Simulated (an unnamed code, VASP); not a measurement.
# GaSe: VASP beside the unnamed code, part 3 of 3

Aim: how closely do two programs agree when they are given the same cell, functional and k mesh? Of the first pair: The cell is taken from a series of runs on this material, whose earlier steps may have relaxed, scaled, displaced or heated it; both programs get it as it stands.

VASP 6.6.1 and the unnamed code.

So far: Starting point; VASP: relaxation of cell and atoms, PBEsol; the unnamed code: relaxation of cell and atoms, PBEsol; Side by side; the unnamed code: relaxation, PBEsol; VASP: single point, PBEsol, start cell, pair 2.

**6. VASP: single point, PBEsol, start cell, pair 2 (continued)**

Level of this step: PBEsol; plane waves and PAW (Ga_d, Se) (VASP).

Numbers of over 12 decimals in the logs are rounded to 6 here.

OUTCAR, selected parts (step 6):

```text
  Total        0.5330622      0.5330620      0.4444324     -0.0000000     -0.0000000      0.0000000
  in kB        8.7309595      8.7309560      7.2793034     -0.0000000     -0.0000003      0.0000000
  external PRESSURE =       8.2470730 kB  Pullay stress =       0.0000000 kB

 POSITION                                       TOTAL-FORCE (eV/Angst)
 -----------------------------------------------------------------------------------
      0.00000      0.00000     23.16346         0.000000     -0.000000      0.060799
      0.00000     -0.00000      1.20579         0.000000      0.000000     -0.061638
      0.00000     -0.00000      5.74611         0.000000      0.000000     -0.139349
      0.00000     -0.00000     10.49784         0.000000     -0.000000      0.140189
 -----------------------------------------------------------------------------------
    total drift:                               -0.000000     -0.000575     -0.000712

  FREE ENERGIE OF THE ION-ELECTRON SYSTEM (eV)
  ---------------------------------------------------
  free  energy   TOTEN  =       -16.6170387224 eV

  energy  without entropy=      -16.6170387224  energy(sigma->0) =      -16.61703872

[... 1 part as in an earlier step ...]

[... 2 further parts left out ...]
[key lines of the parts left out:]
E-fermi :   3.7508
```

The run ends at a pressure of 0.82 GPa, with forces up to 0.14 eV/Å.

**7. Comparison**

What differs besides the data sets and the points named for the pairs above, as far as they apply: the data sets hold 58 valence electrons in the unnamed code (on its default PAW (the set named soft_2) files) and 38 in VASP; the cutoff is 420 eV in the unnamed code and 400 eV in VASP. Total energies have different zeros and are not compared.

Forces (eV/Å; atoms numbered as in POSCAR):

```
atom       unnamed x, y, z          VASP x, y, z
 Ga1   0.000, 0.000, 0.037   0.000, 0.000, 0.061
 Ga2  0.000, 0.000, -0.038  0.000, 0.000, -0.062
 Se3  0.000, 0.000, -0.117  0.000, 0.000, -0.139
 Se4   0.000, 0.000, 0.118   0.000, 0.000, 0.140
```

The forces differ by 13 meV/Å r.m.s., which is 21.3 % of the r.m.s. force of 0.062 eV/Å (both taken over all components).

**8. The unnamed code: relaxation, PBEsol**

This run makes the geometry at which the two programs are then compared.

The structure compared here is the end of the unnamed-code relaxation.

This is the run of step 5 again, met here at its other cell.

**9. VASP: single point, PBEsol, cell relaxed in part, pair 3**

The same cell, functional and mesh now go to VASP, with its own data sets.

INCAR reads:

```
SYSTEM = GaSe
PREC = Accurate
ENCUT = 500
EDIFF = 1E-06
NELM = 120
ISMEAR = 0
SIGMA = 0.01
LREAL = .FALSE.
ALGO = Normal
GGA = PS
NBANDS = 25
LORBIT = 11
LWAVE = .FALSE.
LCHARG = .FALSE.
ISIF = 2
LASPH = .TRUE.
GGA_COMPAT = .FALSE.
EFERMI = MIDGAP
KPAR = 2
```

POSCAR reads:

```
GaSe
1.0
    1.8715235154      1.0805246054      8.0620474332
   -1.8715235154      1.0805246054      8.0620474332
    0.0000000000     -2.1610492108      8.0620474332
Ga Se
2 2
Direct
    0.9495905572      0.9495905572      0.9495905572
    0.0500570126      0.0500570126      0.0500570126
    0.2344826734      0.2344826734      0.2344826734
    0.4318697568      0.4318697568      0.4318697568
```

KPOINTS reads:

```
Automatic mesh
0
Gamma
9 9 9
0 0 0
```

The projector-augmented-wave data sets are Ga_d and Se (PBE family, release 64).

Launch:

```
> mpirun -np 2 vasp_std
```

Log:

```text
[... set-up lines as in an earlier step ...]
 entering main loop
       N       E                     dE             d eps       ncg     rms          rms(c)
DAV:   1     0.268266625362E+03    0.26827E+03   -0.17907E+04  4266   0.206E+03
DAV:   2     0.160557398766E+02   -0.25221E+03   -0.24592E+03  4787   0.449E+02
DAV:   3    -0.158795676672E+02   -0.31935E+02   -0.31575E+02  5434   0.131E+02
DAV:   4    -0.169062535836E+02   -0.10267E+01   -0.10245E+01  4866   0.255E+01
[...]
DAV:  12    -0.166239302408E+02   -0.69604E-05   -0.23234E-05  5602   0.156E-01    0.126E-02
DAV:  13    -0.166239326673E+02   -0.24265E-05   -0.96072E-06  5084   0.291E-02    0.515E-03
DAV:  14    -0.166239328952E+02   -0.22792E-06   -0.11954E-06  3596   0.245E-02
   1 F= -.16623933E+02 E0= -.16623933E+02  d E =0.000000E+00
```

From OUTCAR (step 9):

```text
  Total        0.2077604      0.2077604      0.1809089      0.0000000     -0.0000000      0.0000000
  in kB        3.4028811      3.4028811      2.9630844      0.0000000     -0.0000000      0.0000000
  external PRESSURE =       3.2562822 kB  Pullay stress =       0.0000000 kB

 POSITION                                       TOTAL-FORCE (eV/Angst)
 -----------------------------------------------------------------------------------
      0.00000      0.00000     22.96693         0.000000      0.000000      0.024997
      0.00000      0.00000      1.21069         0.000000     -0.000000     -0.025004
      0.00000      0.00000      5.67123         0.000000      0.000000     -0.021603
      0.00000      0.00000     10.44526         0.000000      0.000000      0.021610
 -----------------------------------------------------------------------------------
    total drift:                                0.000000     -0.000000     -0.000406

  FREE ENERGIE OF THE ION-ELECTRON SYSTEM (eV)
  ---------------------------------------------------
  free  energy   TOTEN  =       -16.6239328952 eV

  energy  without entropy=      -16.6239328952  energy(sigma->0) =      -16.62393290

[... 1 part as in an earlier step ...]

[... 2 further parts left out ...]
[key lines of the parts left out:]
E-fermi :   3.7421
```

The run ends at a pressure of 0.33 GPa, with forces up to 0.025 eV/Å.

**10. Comparison**

What differs besides the data sets and the points named for the pairs above, as far as they apply: the data sets hold 58 valence electrons in the unnamed code (on its default PAW (the set named soft_2) files) and 38 in VASP; the unnamed code's pressure holds a Pulay correction, VASP's none. Total energies have different zeros and are not compared.

The two programs side by side:

```
              quantity  unnamed  VASP  difference
        pressure (GPa)    0.22   0.33       -0.10
gap on the k mesh (eV)   1.097  1.087      +0.009
```

The largest component of a force difference here is 24 meV/Å. A gap on the mesh is an upper bound, since the band edges may lie between its points.

**11. Summary of results**

| Item | Value |
| --- | --- |
| difference in volume (relaxation of cell and atoms, PBEsol) | -0.12 % |
| r.m.s. force difference (single point, PBEsol, start cell, pair 2) | 13 meV/Å |
| r.m.s. force difference (single point, PBEsol, cell relaxed in part, pair 3) | 13 meV/Å |

What this shows: The r.m.s. force difference is 13 meV/Å (single point, PBEsol, start cell, pair 2), beyond the 12 meV/Å picked in this series as the mark of a large difference. The data sets hold unlike numbers of valence electrons (58 in the unnamed code and 38 in VASP), so part of the differences may come from the potentials. What causes the difference of the single point, PBEsol, start cell, pair 2 pair stays open here. What causes the difference of the single point, PBEsol, cell relaxed in part, pair 3 pair stays open here. 2 further pairs of this series are not shown here. How closely two codes agree says nothing of how well the functional describes the real material.

[Lines on the potential files, build, host, timing and source positions are cut from VASP's logs without a mark.]

[Logs are printed without paths, hosts, clocks, repeated set-up lines and the standing remarks that a program may print on its own settings, such as how far it seeks lower states.]

[Hosts, paths, dates, database ids (printed as entryN), source tags and the programs' standing remarks are cut or masked in the printed files.]

[VASP runs that did not converge can be left out without a line of their own.]
